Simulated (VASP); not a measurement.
# Y3Mg (P1) in VASP: a series of runs

Runs on Y3Mg. Level: PBEsol. Tasks: single point.

Program: VASP 6.6.1. These are calculated values, not measurements. Logs are shortened: lines on timing, memory, paths and dates and some standing lists are left out, and cuts for length are marked.

### 1 The cell of the first run

The typed cell holds 4 atoms: a = 4.972 Å, b = 4.957 Å, c = 4.939 Å, α = 90.25°, β = 89.94°, γ = 88.20°.

### 2 Single point, PBEsol

INCAR reads:

```
PREC     = Accurate       # precision mode
ENCUT    = 600            # plane-wave cutoff, eV
EDIFF    = 1E-6           # SCF threshold, eV
ISMEAR   = 0              # smearing method
SIGMA    = 0.1            # smearing width, eV
LREAL    = False          # projectors in reciprocal space
LASPH    = True           # aspherical terms in the spheres
NELM     = 120            # most SCF steps
ALGO     = Normal         # electronic algorithm
ISIF     = 2              # what is computed and relaxed
LWAVE    = False          # write WAVECAR
LCHARG   = False          # write CHGCAR
GGA      = PS             # functional
NBANDS   = 26             # bands
GGA_COMPAT= False
```

KPOINTS reads:

```
Automatic mesh
0
Gamma
  1 1 1
```

POSCAR reads:

```
Y3Mg
1.0
    4.9709639863      0.0781708259      0.0025937188
    0.0781708259      4.9558844639     -0.0107310590
    0.0025937188     -0.0107310590      4.9391117982
Y Mg
3 1
Direct
    0.4931058433      0.5162990575      0.0086352555
    0.5063972235      0.0057314775      0.5062357381
   -0.0018115696      0.5267659195      0.5022255004
    0.0106810183      0.0000618380      0.0155684679
```

Potentials or basis: VASP PAW PBE potentials, release 64 (Y_sv, Mg).

Run with:

```bash
$ cat potpaw_PBE.64/Y_sv/POTCAR potpaw_PBE.64/Mg/POTCAR > POTCAR
$ mpirun -np 1 vasp_gam > vasp.out
```

OUTCAR:

```text
PREC = Accurate
   ENCUT = 600
   EDIFF = 1E-6
   ISMEAR = 0
   LREAL = False
   LASPH = True
   NELM = 120
   ISIF = 2
   GGA = PS

 ion  position               nearest neighbor table
   1  0.493  0.516  0.009-   4 3.34   2 3.45   3 3.46   2 3.48   3 3.50   3 3.51   2 3.53   2 3.54
                             3 3.54   4 3.56   4 3.57   4 3.57
   2  0.506  0.006  0.506-   3 3.35   1 3.45   4 3.46   1 3.48   4 3.48   4 3.52   3 3.52   1 3.53
                             1 3.54   4 3.55   3 3.56   3 3.61
   3  0.998  0.527  0.502-   2 3.35   4 3.37   4 3.45   1 3.46   1 3.50   1 3.51   2 3.52   4 3.54
                             1 3.54   2 3.56   2 3.61   4 3.65
   4  0.011  0.000  0.016-   1 3.34   3 3.37   3 3.45   2 3.46   2 3.48   2 3.52   3 3.54   2 3.55
                             1 3.56   1 3.57   1 3.57   3 3.65

  LATTYP: Found a triclinic cell.
 ALAT       =     8.5081333024
 B/A-ratio  =     0.5805179540
 C/A-ratio  =     0.5843325540
 COS(alpha) =     0.0010126184
 COS(beta)  =     0.5665756444
 COS(gamma) =     0.5836316532

  Lattice vectors:

 A1 = (  -4.8953868792,   4.8884446970,  -4.9524365760)
 A2 = (  -0.0025937188,   0.0107310590,  -4.9391117982)
 A3 = (  -4.9709639863,  -0.0781708259,  -0.0025937188)

Analysis of symmetry for initial positions (statically):
=====================================================================
 Subroutine PRICEL returns:
 Original cell was already a primitive cell.

 Routine SETGRP: Setting up the symmetry group for a
 triclinic supercell.

 Subroutine GETGRP returns: Found  1 space group operations
 (whereof  1 operations were pure point group operations)
 out of a pool of  2 trial point group operations.

The static configuration has the point symmetry C_1 .

Analysis of symmetry for dynamics (positions and initial velocities):
=====================================================================
 Subroutine PRICEL returns:
 Original cell was already a primitive cell.

 Routine SETGRP: Setting up the symmetry group for a
 triclinic supercell.

 Subroutine GETGRP returns: Found  1 space group operations
 (whereof  1 operations were pure point group operations)
 out of a pool of  2 trial point group operations.

The dynamic configuration has the point symmetry C_1 .

 Subroutine INISYM returns: Found  1 space group operations
 (whereof  1 operations are pure point group operations),
 and found     1 'primitive' translations

[... 75 lines left out ...]
   LREAL  =      F    real-space projection
   EDIFFG = 0.1E-04   stopping-criterion for IOM
   NSW    =      0    number of steps for IOM
   IBRION =     -1    ionic relax: 0-MD 1-quasi-New 2-CG
   NFREE  =      0    steps in history (QN), initial steepest desc. (CG)
   ISIF   =      2    stress and relaxation
   ISYM   =      2    0-nonsym 1-usesym 2-fastsym
   POTIM  = 0.5000    time-step for ionic-motion
   TEBEG  =    0.0;   TEEND  =   0.0 temperature during run
   PSTRESS=    0.0 pullay stress
   NELECT =      35.0000    total number of electrons
   NUPDOWN=      -1.0000    fix difference up-down
   EMIN   =  10.00;   EMAX   =-10.00  energy-range for DOS
   EFERMI =   0.00;   METHOD = LEGACY
   ISMEAR =     0;   SIGMA  =   0.10  broadening in eV -4-tet -1-fermi 0-gaus
   EFERMI_NEDOS =   21; number of points for ismear=-14 and -15
   IALGO  =     38    algorithm
   IMIX   =      4    mixing-type and parameters
     AMIX     =   0.40;   BMIX     =  1.00
     AMIX_MAG =   1.60;   BMIX_MAG =  1.00
  volume/ion in A,a.u.               =      30.41       205.23
  Fermi-wavevector in a.u.,A,eV,Ry     =   1.080763  2.042347 15.892277  1.168049
  Thomas-Fermi vector in A             =   2.216763
   LORBIT       =      0    0 simple, 1 ext, 2 COOP (PROOUT), +10 PAW based schemes
   GGA     = PS    functional components
   LHFCALC =     F    Hartree Fock is set to
   AEXX    =    0.0000 exact exchange contribution
   IVDW    =     0    specifies the selected vdW correction
   LEPSILON=     F    determine dielectric tensor
   LRPA    =     F    only Hartree local field effects (RPA)
 non-spin polarized calculation
 Gauss-broadening in eV      SIGMA  =   0.10
  energy-cutoff  :      600.00
  volume of cell :      121.65
 maximum number of plane-waves:      2011
 NGX is ok and might be reduce to    40
   NGX = 19   NGY = 19   NGZ = 19

 number of electron      35.0000001 magnetization

 Free energy of the ion-electron system (eV)
  ---------------------------------------------------
  ext. energy  EPLUGINS =         0.00000000
  ---------------------------------------------------
  free energy    TOTEN  =       -24.13355570 eV

  energy without entropy =      -23.96582980  energy(sigma->0) =      -24.04969275

 E-fermi :   2.8514     XC(G=0):  -9.2535

 val. band max:        2.8468395821   @ k =   0.0000   0.0000   0.0000
 cond. band min:       2.8647599387   @ k =   0.0000   0.0000   0.0000
 fundamental gap:      0.0179203566
 Fermi energy:         2.8514489441

 k-point     1 :       0.0000    0.0000    0.0000
  band No.  band energies     occupation
      1     -39.0186      2.00000
      2     -38.9336      2.00000
      3     -38.9184      2.00000
      4     -19.2839      2.00000
      5     -19.2801      2.00000
      6     -19.2703      2.00000
[... 18 lines left out ...]
     25       6.2534      0.00000
     26       7.9006      0.00000

------------------------ aborting loop because EDIFF is reached ----------------------------------------

  FORCE on cell =-STRESS in cart. coord.  units (eV):
  Direction    XX          YY          ZZ          XY          YZ          ZX
  --------------------------------------------------------------------------------------
  -------------------------------------------------------------------------------------
  Total      -12.8314613    -12.8529998    -13.0846793     -0.7177283      0.0254758     -0.0016788
  in kB     -168.9997146   -169.2833917   -172.3347800     -9.4530058      0.3355347     -0.0221105
  external PRESSURE =    -170.2059621 kB  Pullay stress =       0.0000000 kB

 VOLUME and BASIS-vectors are now :
 -----------------------------------------------------------------------------
  energy-cutoff  :      600.00
  volume of cell :      121.65
      direct lattice vectors                 reciprocal lattice vectors
     4.970963986  0.078170826  0.002593719     0.201218198 -0.003174126 -0.000112564
     0.078170826  4.955884464 -0.010731059    -0.003174126  0.201831349  0.000440180
     0.002593719 -0.010731059  4.939111798    -0.000112564  0.000440180  0.202466568

 POSITION                                       TOTAL-FORCE (eV/Angst)
 -----------------------------------------------------------------------------------
      2.49159      2.59717      0.03839         0.255920      0.112645     -0.160573
      2.51904      0.06256      2.50161        -0.444560      0.552286     -0.104540
      5.00444      2.68323      2.47748         0.050332     -0.407616      0.104387
      0.05314      0.00097      0.07692         0.138308     -0.257314      0.160726
 -----------------------------------------------------------------------------------
    total drift:                               -0.000055      0.000222     -0.000191

  FREE ENERGIE OF THE ION-ELECTRON SYSTEM (eV)
  ---------------------------------------------------
  free  energy   TOTEN  =       -24.1335556992 eV

  energy  without entropy=      -23.9658297993  energy(sigma->0) =      -24.04969275
```

OSZICAR:

```text
N       E                     dE             d eps       ncg     rms          rms(c)
DAV:   1     0.378995209772E+03    0.37900E+03   -0.18922E+04    52   0.142E+03
DAV:   2     0.299807720734E+01   -0.37600E+03   -0.36685E+03    70   0.366E+02
DAV:   3    -0.226172151443E+02   -0.25615E+02   -0.25260E+02    80   0.843E+01
DAV:   4    -0.251547690173E+02   -0.25376E+01   -0.25336E+01    80   0.210E+01
DAV:   5    -0.251927392698E+02   -0.37970E-01   -0.37960E-01    70   0.300E+00    0.148E+01
DAV:   6    -0.244927650109E+02    0.69997E+00   -0.61981E-01    64   0.356E+00    0.758E+00
DAV:   7    -0.241625044564E+02    0.33026E+00   -0.61228E-01    52   0.318E+00    0.154E+00
DAV:   8    -0.241402195069E+02    0.22285E-01   -0.98881E-02    72   0.108E+00    0.869E-01
DAV:   9    -0.241338378864E+02    0.63816E-02   -0.20633E-02    56   0.639E-01    0.221E-01
DAV:  10    -0.241336090994E+02    0.22879E-03   -0.24078E-03    88   0.253E-01    0.758E-02
DAV:  11    -0.241335652130E+02    0.43886E-04   -0.20948E-04    64   0.703E-02    0.361E-02
DAV:  12    -0.241335552960E+02    0.99170E-05   -0.37677E-05    64   0.334E-02    0.111E-02
DAV:  13    -0.241335556992E+02   -0.40325E-06   -0.18273E-06    32   0.698E-03
   1 F= -.24133556E+02 E0= -.24049693E+02  d E =-.167726E+00
```

It took 22 s on 1 thread of Intel Xeon 8481C, shared host; peak memory 0.23 GiB.

What came out:

```
Free energy            : -24.1336 eV
Pressure               : -17.0 GPa
Largest force          : 0.717 eV/Å
Band gap on the k mesh : zero (an odd number of electrons rules out a gap without spin polarisation)
```

Forces on the atoms (eV/Å):
```
Y    0.256  0.113 -0.161
Y   -0.445  0.552 -0.105
Y    0.050 -0.408  0.104
Mg   0.138 -0.257  0.161
```

Stress tensor (GPa, compression positive):
```
-16.90  -0.95   0.00
 -0.95 -16.93   0.03
  0.00   0.03 -17.23
```

Levels at points of the mesh, in eV from the Fermi level:
| k point | band 14 | band 15 | band 16 | band 17 | band 18 | band 19 | band 20 | band 21 | band 22 | band 23 |
| --- | --- | --- | --- | --- | --- | --- | --- | --- | --- | --- |
| (0.00, 0.00, 0.00) | -1.80 | -0.72 | -0.72 | -0.01 | 0.00 | 0.01 | 1.00 | 1.11 | 1.13 | 3.02 |

Caveat: the k points lie up to 1.27 Å⁻¹ apart, too coarse for converged energies and pressures of a metal; the PAW data sets were made with another functional, which shifts forces and pressure a little.

### 3 Single point, PBEsol

INCAR reads:

```
SYSTEM = Y3Mg
PREC = Accurate
ENCUT = 600
EDIFF = 1E-6
ISMEAR = 0
SIGMA = 0.1
LREAL = .False.
LASPH = .True.
NELM = 120
ALGO = Normal
ISIF = 2
LWAVE = .False.
LCHARG = .False.
GGA = PS
NBANDS = 26
GGA_COMPAT = .False.
```

KPOINTS reads:

```
regular mesh
0
Gamma
  4 4 4
  0 0 0
```

POSCAR is that of step 2.

Potentials or basis: VASP PAW PBE potentials, release 64 (Y_sv, Mg).

Run with:

```bash
$ cat potpaw_PBE.64/Y_sv/POTCAR potpaw_PBE.64/Mg/POTCAR > POTCAR
$ mpirun -np 1 vasp_std > vasp.out
```

OUTCAR:

```text
SYSTEM = Y3Mg
   PREC = Accurate
   ENCUT = 600
   EDIFF = 1E-6
   ISMEAR = 0
   LREAL = .False.
   LASPH = .True.
   NELM = 120
   ISIF = 2
   GGA = PS

 ion  position               nearest neighbor table
   1  0.493  0.516  0.009-   4 3.34   2 3.45   3 3.46   2 3.48   3 3.50   3 3.51   2 3.53   2 3.54
                             3 3.54   4 3.56   4 3.57   4 3.57
   2  0.506  0.006  0.506-   3 3.35   1 3.45   4 3.46   1 3.48   4 3.48   4 3.52   3 3.52   1 3.53
                             1 3.54   4 3.55   3 3.56   3 3.61
   3  0.998  0.527  0.502-   2 3.35   4 3.37   4 3.45   1 3.46   1 3.50   1 3.51   2 3.52   4 3.54
                             1 3.54   2 3.56   2 3.61   4 3.65
   4  0.011  0.000  0.016-   1 3.34   3 3.37   3 3.45   2 3.46   2 3.48   2 3.52   3 3.54   2 3.55
                             1 3.56   1 3.57   1 3.57   3 3.65

  LATTYP: Found a triclinic cell.
 ALAT       =     8.5081333024
 B/A-ratio  =     0.5805179540
 C/A-ratio  =     0.5843325540
 COS(alpha) =     0.0010126184
 COS(beta)  =     0.5665756444
 COS(gamma) =     0.5836316532

  Lattice vectors:

 A1 = (  -4.8953868792,   4.8884446970,  -4.9524365760)
 A2 = (  -0.0025937188,   0.0107310590,  -4.9391117982)
 A3 = (  -4.9709639863,  -0.0781708259,  -0.0025937188)

Analysis of symmetry for initial positions (statically):
=====================================================================
 Subroutine PRICEL returns:
 Original cell was already a primitive cell.

 Routine SETGRP: Setting up the symmetry group for a
 triclinic supercell.

 Subroutine GETGRP returns: Found  1 space group operations
 (whereof  1 operations were pure point group operations)
 out of a pool of  2 trial point group operations.

The static configuration has the point symmetry C_1 .

Analysis of symmetry for dynamics (positions and initial velocities):
=====================================================================
 Subroutine PRICEL returns:
 Original cell was already a primitive cell.
[... 130 lines left out ...]
   IMIX   =      4    mixing-type and parameters
     AMIX     =   0.40;   BMIX     =  1.00
     AMIX_MAG =   1.60;   BMIX_MAG =  1.00
  volume/ion in A,a.u.               =      30.41       205.23
  Fermi-wavevector in a.u.,A,eV,Ry     =   1.080763  2.042347 15.892277  1.168049
  Thomas-Fermi vector in A             =   2.216763
   LORBIT       =      0    0 simple, 1 ext, 2 COOP (PROOUT), +10 PAW based schemes
   GGA     = PS    functional components
   LHFCALC =     F    Hartree Fock is set to
   AEXX    =    0.0000 exact exchange contribution
   IVDW    =     0    specifies the selected vdW correction
   LEPSILON=     F    determine dielectric tensor
   LRPA    =     F    only Hartree local field effects (RPA)
 non-spin polarized calculation
 Gauss-broadening in eV      SIGMA  =   0.10
  energy-cutoff  :      600.00
  volume of cell :      121.65
 maximum number of plane-waves:      4072
   NGX = 19   NGY = 19   NGZ = 19

 number of electron      35.0000001 magnetization

 Free energy of the ion-electron system (eV)
  ---------------------------------------------------
  ext. energy  EPLUGINS =         0.00000000
  ---------------------------------------------------
  free energy    TOTEN  =       -22.09993016 eV

  energy without entropy =      -22.08056142  energy(sigma->0) =      -22.09024579

 E-fermi :   2.6748     XC(G=0):  -9.3303

 val. band max:        2.6707552061   @ k =   0.2500   0.2500   0.5000
 cond. band min:       2.7302314247   @ k =   0.5000   0.5000   0.5000
 fundamental gap:      0.0594762185
 Fermi energy:         2.6748338513

 k-point     1 :       0.0000    0.0000    0.0000
  band No.  band energies     occupation
      1     -39.9296      2.00000
      2     -39.8418      2.00000
      3     -39.8408      2.00000
      4     -20.1807      2.00000
      5     -20.1434      2.00000
      6     -20.1160      2.00000
[... 685 lines left out ...]
     25       5.6963      0.00000
     26       5.9322      0.00000

 [... further k-points ...]

------------------------ aborting loop because EDIFF is reached ----------------------------------------

  FORCE on cell =-STRESS in cart. coord.  units (eV):
  Direction    XX          YY          ZZ          XY          YZ          ZX
  --------------------------------------------------------------------------------------
  -------------------------------------------------------------------------------------
  Total       -1.7054673     -1.5913052     -1.5903001     -0.8236641      0.0655758     -0.0477139
  in kB      -22.4622495    -20.9586511    -20.9454138    -10.8482581      0.8636807     -0.6284271
  external PRESSURE =     -21.4554382 kB  Pullay stress =       0.0000000 kB

 VOLUME and BASIS-vectors are now :
 -----------------------------------------------------------------------------
  energy-cutoff  :      600.00
  volume of cell :      121.65
      direct lattice vectors                 reciprocal lattice vectors
     4.970963986  0.078170826  0.002593719     0.201218198 -0.003174126 -0.000112564
     0.078170826  4.955884464 -0.010731059    -0.003174126  0.201831349  0.000440180
     0.002593719 -0.010731059  4.939111798    -0.000112564  0.000440180  0.202466568

 POSITION                                       TOTAL-FORCE (eV/Angst)
 -----------------------------------------------------------------------------------
      2.49159      2.59717      0.03839         0.172942     -0.207886     -0.080609
      2.51904      0.06256      2.50161        -0.138602      0.364926      0.068035
      5.00444      2.68323      2.47748         0.121191     -0.392607      0.139187
      0.05314      0.00097      0.07692        -0.155530      0.235567     -0.126613
 -----------------------------------------------------------------------------------
    total drift:                               -0.000055      0.000270     -0.000180

  FREE ENERGIE OF THE ION-ELECTRON SYSTEM (eV)
  ---------------------------------------------------
  free  energy   TOTEN  =       -22.0999301592 eV

  energy  without entropy=      -22.0805614179  energy(sigma->0) =      -22.09024579
```

stdout:

```text
POSCAR found type information on POSCAR Y Mg
 POSCAR found :  2 types and       4 ions
 scaLAPACK will be used
 -----------------------------------------------------------------------------
|                                                                             |
|                                                                             |
|     You enforced a specific xc type in the INCAR file but a different       |
|     I HOPE YOU KNOW WHAT YOU ARE DOING!                                     |
|                                                                             |
 -----------------------------------------------------------------------------

 LDA part: xc-table for (Slater+PW92), standard interpolation
 POSCAR, INCAR and KPOINTS ok, starting setup
 FFT: planning ... GRIDC
 FFT: planning ... GRID_SOFT
 FFT: planning ... GRID
 WAVECAR not read
 entering main loop
```

Wall time 90 s (1 thread of Intel Xeon 8481C, shared host); peak memory 0.34 GiB.

What came out:

```yaml
Free_energy: -22.0999 eV
Pressure: -2.1 GPa
Largest_force: 0.434 eV/Å
Band_gap_on_the_k_mesh: zero (an odd number of electrons rules out a gap without spin polarisation)
```

Forces on the atoms (eV/Å):
```
Y    0.173 -0.208 -0.081
Y   -0.139  0.365  0.068
Y    0.121 -0.393  0.139
Mg  -0.156  0.236 -0.127
```

Caveat: the PAW data sets were made with another functional, which shifts forces and pressure a little.

[end of part 1 of 2]

The gap in the log of VASP goes by the Fermi energy; the results here count the filled bands.